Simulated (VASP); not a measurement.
# ReOs (P-6m2) in VASP: notebook

ReOs is run at these levels: r2SCAN; tasks: single point.

Program: VASP 6.6.1. These are calculated values, not measurements. Logs are shortened: lines on timing, memory, paths and dates and some standing lists are left out, and cuts for length are marked.

## (1) The cell of the first run

Symmetry: P-6m2, No. 187, hexagonal system. The conventional cell has a = 2.726 Å, b = 2.726 Å, c = 4.390 Å, α = 90.00°, β = 90.00°, γ = 120.00°. Within 3.6 Å of Re (site symmetry -6m2) lie 6 Os at 2.70 Å and 6 Re at 2.73 Å. Os (site symmetry -6m2) has 6 Re at 2.70 Å and 6 Os at 2.73 Å within 3.6 Å.

## (2) Single point, r2SCAN (biaxial strain in the a-b plane: -1.0 %)

POSCAR

```
ReOs
1.0
    2.7256916194      0.0000000000      0.0000000000
   -1.3628458097      2.3605181852      0.0000000000
    0.0000000000      0.0000000000      4.3904513371
Re Os
1 1
Direct
    0.6666666667      0.3333333333      0.5000000000
    0.0000000000      0.0000000000      0.0000000000
```

INCAR.step1

```
SYSTEM = ReOs
ALGO = Normal
EDIFF = 1E-4
ENCUT = 520
GGA = PE
ISMEAR = 0
LASPH = .TRUE.
LCHARG = .FALSE.
LREAL = .FALSE.
LWAVE = .TRUE.
NBANDS = 14
NELM = 100
PREC = Accurate
SIGMA = 0.1
```

INCAR.step2

```
SYSTEM = ReOs
ALGO = Normal
EDIFF = 1E-6
ENCUT = 520
ISIF = 2
ISMEAR = 0
ISTART = 1
LASPH = .TRUE.
LCHARG = .FALSE.
LMIXTAU = .TRUE.
LREAL = .FALSE.
LWAVE = .FALSE.
METAGGA = R2SCAN
NBANDS = 14
NELM = 100
PREC = Accurate
SIGMA = 0.1
```

KPOINTS

```
k-points
0
G
  18 18 10
  0 0 0
```

Potentials or basis: VASP PAW PBE potentials, release 64 (Re, Os).

Launch:

```
$ cat potpaw_PBE.64/Re/POTCAR potpaw_PBE.64/Os/POTCAR > POTCAR
$ cp INCAR.step1 INCAR
$ mpirun -np 1 vasp_std > vasp.out
$ cp INCAR.step2 INCAR
$ mpirun -np 1 vasp_std > vasp.out
```

OUTCAR:

```text
SYSTEM = ReOs
   EDIFF = 1E-6
   ENCUT = 520
   ISIF = 2
   ISMEAR = 0
   ISTART = 1
   LASPH = .TRUE.
   LREAL = .FALSE.
   METAGGA = R2SCAN
   NELM = 100
   PREC = Accurate

 ion  position               nearest neighbor table
   1  0.667  0.333  0.500-   2 2.70   2 2.70   2 2.70   2 2.70   2 2.70   2 2.70
   2  0.000  0.000  0.000-   1 2.70   1 2.70   1 2.70   1 2.70   1 2.70   1 2.70

  LATTYP: Found a hexagonal cell.
 ALAT       =     2.7256916194
 C/A-ratio  =     1.6107659817

  Lattice vectors:

 A1 = (   2.7256916194,   0.0000000000,   0.0000000000)
 A2 = (  -1.3628458097,   2.3605181852,   0.0000000000)
 A3 = (   0.0000000000,   0.0000000000,   4.3904513371)

Analysis of symmetry for initial positions (statically):
=====================================================================
 Subroutine PRICEL returns:
 Original cell was already a primitive cell.

 Routine SETGRP: Setting up the symmetry group for a
 hexagonal supercell.

 Subroutine GETGRP returns: Found 12 space group operations
 (whereof 12 operations were pure point group operations)
 out of a pool of 24 trial point group operations.

The static configuration has the point symmetry D_3h.

Analysis of symmetry for dynamics (positions and initial velocities):
=====================================================================
 Subroutine PRICEL returns:
 Original cell was already a primitive cell.

 Routine SETGRP: Setting up the symmetry group for a
 hexagonal supercell.

 Subroutine GETGRP returns: Found 12 space group operations
 (whereof 12 operations were pure point group operations)
 out of a pool of 24 trial point group operations.

The dynamic configuration has the point symmetry D_3h.

 Subroutine INISYM returns: Found 12 space group operations
 (whereof 12 operations are pure point group operations),
 and found     1 'primitive' translations

----------------------------------------------------------------------------------------

                                     Primitive cell

  volume of cell :      28.2484

  direct lattice vectors                    reciprocal lattice vectors
     2.725691619  0.000000000  0.000000000     0.366879361  0.211817898  0.000000000
    -1.362845810  2.360518185  0.000000000     0.000000000  0.423635796  0.000000000
     0.000000000  0.000000000  4.390451337     0.000000000  0.000000000  0.227767016

  length of vectors
     2.725691619  2.725691619  4.390451337     0.423635796  0.423635796  0.227767016

  position of ions in fractional coordinates (direct lattice)
     0.666666667  0.333333333  0.500000000
     0.000000000  0.000000000  0.000000000

  ion indices of the primitive-cell ions
   primitive index   ion index
                 1           1
                 2           2

----------------------------------------------------------------------------------------

 KPOINTS: k-points

Automatic generation of k-mesh.
 Grid dimensions read from file:
 generate k-points for:   18   18   10

 Generating k-lattice:

  Cartesian coordinates                     Fractional coordinates (reciprocal lattice)
     0.020382187  0.011767661  0.000000000     0.055555556  0.000000000  0.000000000
     0.000000000  0.023535322  0.000000000     0.000000000  0.055555556  0.000000000
     0.000000000  0.000000000  0.022776702     0.000000000  0.000000000  0.100000000

  Length of vectors
     0.023535322  0.023535322  0.022776702

  Shift w.r.t. Gamma in fractional coordinates (k-lattice)
     0.000000000  0.000000000  0.000000000

 Subroutine IBZKPT returns following result:
 ===========================================

 Found    222 irreducible k-points:

 Following reciprocal coordinates:
            Coordinates               Weight
  0.000000  0.000000  0.000000      1.000000
  0.055556  0.000000  0.000000      6.000000
  0.111111  0.000000  0.000000      6.000000
  0.166667  0.000000  0.000000      6.000000
  0.222222  0.000000  0.000000      6.000000
  0.277778  0.000000  0.000000      6.000000
[... 16 lines left out ...]
  0.333333  0.111111  0.000000     12.000000
  0.388889  0.111111  0.000000     12.000000
 [... further k-points ...]
   k-points           NKPTS =    222   k-points in BZ     NKDIM =    222   number of bands    NBANDS=     14
   number of dos      NEDOS =    301   number of ions     NIONS =      2
   total plane-waves  NPLWV =  14400
   dimension x,y,z NGX =    20 NGY =   20 NGZ =   36
   dimension x,y,z NGXF=    40 NGYF=   40 NGZF=   72
   ions per type =               1   1
   NGX,Y,Z   is equivalent  to a cutoff of  12.20, 12.20, 13.63 a.u.
   NGXF,Y,Z  is equivalent  to a cutoff of  24.40, 24.40, 27.26 a.u.
 SYSTEM =  ReOs
   PREC   = accura    normal or accurate (medium, high low for compatibility)
   ISTART =      1    job   : 0-new  1-cont  2-samecut
   ICHARG =      0    charge: 1-file 2-atom 10-const
   ISPIN  =      1    spin polarized calculation?
   LNONCOLLINEAR =      F non collinear calculations
   LSORBIT =      F    spin-orbit coupling
   LASPH  =      T    aspherical Exc in radial PAW
   ENCUT  =  520.0 eV  38.22 Ry    6.18 a.u.   5.07  5.07  8.16*2*pi/ulx,y,z
   NELM   =    100;   NELMIN=  2; NELMDL=  0     # of ELM steps
   EDIFF  = 0.1E-05   stopping-criterion for ELM
   LREAL  =      F    real-space projection
   EDIFFG = 0.1E-04   stopping-criterion for IOM
   NSW    =      0    number of steps for IOM
   IBRION =     -1    ionic relax: 0-MD 1-quasi-New 2-CG
   NFREE  =      0    steps in history (QN), initial steepest desc. (CG)
   ISIF   =      2    stress and relaxation
   ISYM   =      2    0-nonsym 1-usesym 2-fastsym
   POTIM  = 0.5000    time-step for ionic-motion
   TEBEG  =    0.0;   TEEND  =   0.0 temperature during run
   PSTRESS=    0.0 pullay stress
   NELECT =      15.0000    total number of electrons
   NUPDOWN=      -1.0000    fix difference up-down
   EMIN   =  10.00;   EMAX   =-10.00  energy-range for DOS
   EFERMI =   0.00;   METHOD = LEGACY
   ISMEAR =     0;   SIGMA  =   0.10  broadening in eV -4-tet -1-fermi 0-gaus
   EFERMI_NEDOS =   21; number of points for ismear=-14 and -15
   IALGO  =     38    algorithm
   IMIX   =      4    mixing-type and parameters
     AMIX     =   0.40;   BMIX     =  1.00
     AMIX_MAG =   1.60;   BMIX_MAG =  1.00
  volume/ion in A,a.u.               =      14.12        95.31
  Fermi-wavevector in a.u.,A,eV,Ry     =   1.325687  2.505184 23.911487  1.757445
  Thomas-Fermi vector in A             =   2.455129
   LORBIT       =      0    0 simple, 1 ext, 2 COOP (PROOUT), +10 PAW based schemes
   METAGGA = R2SCAN    functional components
   LHFCALC =     F    Hartree Fock is set to
   AEXX    =    0.0000 exact exchange contribution
   IVDW    =     0    specifies the selected vdW correction
   LEPSILON=     F    determine dielectric tensor
   LRPA    =     F    only Hartree local field effects (RPA)
 non-spin polarized calculation
 Gauss-broadening in eV      SIGMA  =   0.10
  energy-cutoff  :      520.00
  volume of cell :       28.25
 maximum number of plane-waves:       780
   NGX = 11   NGY = 11   NGZ = 17

 number of electron      15.0000001 magnetization

 Free energy of the ion-electron system (eV)
  ---------------------------------------------------
  ext. energy  EPLUGINS =         0.00000000
  ---------------------------------------------------
  free energy    TOTEN  =      -105.62064460 eV

  energy without entropy =     -105.61282088  energy(sigma->0) =     -105.61673274

 E-fermi :   8.6290     XC(G=0): -15.2910

 val. band max:        8.6167682008   @ k =   0.3333   0.2222   0.4000
 cond. band min:       8.6301323082   @ k =   0.2222   0.1111   0.2000
 fundamental gap:      0.0133641074
 Fermi energy:         8.6289855766

 k-point     1 :       0.0000    0.0000    0.0000
  band No.  band energies     occupation
      1      -2.3380      2.00000
      2       0.9926      2.00000
      3       6.0342      2.00000
      4       6.0342      2.00000
      5       6.2423      2.00000
      6       7.2867      2.00000
      7       7.2867      2.00000
      8       7.9100      2.00000
      9       7.9100      2.00000
     10       8.8789      0.00041
     11      11.4919      0.00000
     12      11.4919      0.00000
     13      18.8580      0.00000
     14      23.5239      0.00000

 k-point     2 :       0.0556    0.0000    0.0000
  band No.  band energies     occupation
      1      -2.2026      2.00000
      2       1.1173      2.00000
      3       5.7434      2.00000
      4       6.1508      2.00000
      5       6.4740      2.00000
      6       7.2107      2.00000
      7       7.4060      2.00000
      8       7.6733      2.00000
      9       7.8150      2.00000
     10       8.4763      1.96915
     11      11.5530      0.00000
     12      12.1443      0.00000
     13      18.8490      0.00000
     14      23.8183      0.00000

 k-point     3 :       0.1111    0.0000    0.0000
  band No.  band energies     occupation
      1      -1.8081      2.00000
      2       1.4669      2.00000
      3       5.3123      2.00000
      4       6.4955      2.00000
      5       6.6319      2.00000
      6       6.8521      2.00000
      7       7.1638      2.00000
      8       7.5620      2.00000
      9       7.7594      2.00000
     10       8.0533      2.00000
     11      11.7073      0.00000
     12      13.4398      0.00000
     13      18.7966      0.00000
     14      24.6251      0.00000
[... 324 lines left out ...]
 k-point    23 :       0.3333    0.1111    0.0000
  band No.  band energies     occupation
      1       1.8889      2.00000
      2       2.3587      2.00000
      3       2.8055      2.00000
      4       5.1184      2.00000
      5       5.6680      2.00000
      6       6.7336      2.00000
      7       6.9133      2.00000
      8      10.2192      0.00000
      9      11.1614      0.00000
     10      12.1283      0.00000
     11      12.9427      0.00000
     12      18.4604      0.00000
     13      18.8433      0.00000
     14      21.0589      0.00000

 k-point    24 :       0.3889    0.1111    0.0000
  band No.  band energies     occupation
      1       1.9904      2.00000
      2       2.2833      2.00000
      3       2.5219      2.00000
      4       5.5965      2.00000
      5       5.6252      2.00000
      6       6.5131      2.00000
      7       7.2560      2.00000
      8      11.0158      0.00000
      9      11.8777      0.00000
     10      12.1458      0.00000
     11      13.9032      0.00000
     12      16.9739      0.00000
     13      19.1583      0.00000
     14      20.3716      0.00000

 [... further k-points ...]

------------------------ aborting loop because EDIFF is reached ----------------------------------------

  FORCE on cell =-STRESS in cart. coord.  units (eV):
  Direction    XX          YY          ZZ          XY          YZ          ZX
  --------------------------------------------------------------------------------------
  -------------------------------------------------------------------------------------
  Total        1.6547687      1.6547687      0.0900441      0.0000000      0.0000000      0.0000000
  in kB       93.8544024     93.8544024      5.1070795      0.0000000      0.0000000      0.0000000
  external PRESSURE =      64.2719615 kB  Pullay stress =       0.0000000 kB

 VOLUME and BASIS-vectors are now :
 -----------------------------------------------------------------------------
  energy-cutoff  :      520.00
  volume of cell :       28.25
      direct lattice vectors                 reciprocal lattice vectors
     2.725691619  0.000000000  0.000000000     0.366879361  0.211817898  0.000000000
    -1.362845810  2.360518185  0.000000000     0.000000000  0.423635796  0.000000000
     0.000000000  0.000000000  4.390451337     0.000000000  0.000000000  0.227767016

 POSITION                                       TOTAL-FORCE (eV/Angst)
 -----------------------------------------------------------------------------------
      1.36285      0.78684      2.19523         0.000000      0.000000      0.000000
      0.00000      0.00000      0.00000        -0.000000      0.000000      0.000000
 -----------------------------------------------------------------------------------
    total drift:                                0.000000     -0.000000      0.000000

  FREE ENERGIE OF THE ION-ELECTRON SYSTEM (eV)
  ---------------------------------------------------
  free  energy   TOTEN  =      -105.6206446032 eV

  energy  without entropy=     -105.6128208773  energy(sigma->0) =     -105.61673274
```

Wall time 11 min (1 thread of Oxide Virtual Turin-like, shared host); peak memory 0.2 GiB.

Results:

| Property | Result |
| --- | --- |
| Free energy | -105.6206 eV |
| Pressure | 6.4 GPa |
| Band gap on the k mesh | zero (an odd number of electrons rules out a gap without spin polarisation) |

Stress tensor (GPa, compression positive):
```
9.39 0.00 0.00
0.00 9.39 0.00
0.00 0.00 0.51
```

Caveat: the cell differs from its parent crystal (biaxial strain in the a-b plane: -1.0 %); the stress differs along the axes, from 1 to 9 GPa; the PAW data sets were made with another functional, which shifts forces and pressure a little; spin-orbit coupling is left out, which moves the levels of the heavy elements.

## (3) Single point, r2SCAN

This run uses another cell than the first one, of 14.33 Å³/atom.

POSCAR

```
ReOs
1.0
    2.7532238579      0.0000000000      0.0000000000
   -1.3766119290      2.3843618033      0.0000000000
    0.0000000000      0.0000000000      4.3642657426
Re Os
1 1
Direct
    0.6666666667      0.3333333333      0.5000000000
    0.0000000000      0.0000000000      0.0000000000
```

INCAR.step1

```
ALGO = Normal
EDIFF = 1E-4
ENCUT = 520
GGA = PE
ISMEAR = 0
LASPH = True
LCHARG = False
LREAL = False
LWAVE = True
NBANDS = 14
NELM = 60
PREC = Accurate
SIGMA = 0.1
```

INCAR.step2

```
ALGO = Normal
EDIFF = 1E-7
ENCUT = 520
ISIF = 2
ISMEAR = 0
ISTART = 1
LASPH = True
LCHARG = False
LMIXTAU = True
LREAL = False
LWAVE = False
METAGGA = R2SCAN
NBANDS = 14
NELM = 60
PREC = Accurate
SIGMA = 0.1
```

KPOINTS

```
k-points
0
Gamma
  18 18 10
```

Potentials or basis: VASP PAW PBE potentials, release 64 (Re, Os).

Launch:

```
$ cat potpaw_PBE.64/Re/POTCAR potpaw_PBE.64/Os/POTCAR > POTCAR
$ cp INCAR.step1 INCAR
$ mpirun -np 1 vasp_std > vasp.out
$ cp INCAR.step2 INCAR
$ mpirun -np 1 vasp_std > vasp.out
```

Run time: 14 min. Hardware: 1 thread of Oxide Virtual Turin-like, shared host; peak memory 0.2 GiB.

Results (log left out):

```yaml
Free_energy: -105.6376 eV
Pressure: 0.4 GPa
Band_gap_on_the_k_mesh: zero (an odd number of electrons rules out a gap without spin polarisation)
```

Levels at points of the mesh, in eV from the Fermi level:
```
           k point  band 4  band 5  band 6  band 7  band 8  band 9  band 10  band 11
(0.00, 0.00, 0.00)   -2.55   -2.13   -1.29   -1.29   -0.85   -0.85     0.44     2.80
(0.50, 0.00, 0.00)   -2.92   -2.45   -1.96   -1.18    2.57    3.82     4.23     5.31
(0.00, 0.00, 0.50)   -2.85   -2.85   -2.73   -2.34   -2.34    1.45     1.45     2.32
(0.50, 0.00, 0.50)   -4.70   -0.92    0.09    0.19    0.66    2.70     3.96     4.22
```

Caveat: the PAW data sets were made with another functional, which shifts forces and pressure a little; spin-orbit coupling is left out, which moves the levels of the heavy elements.

(Continued in part 2 of 2.)
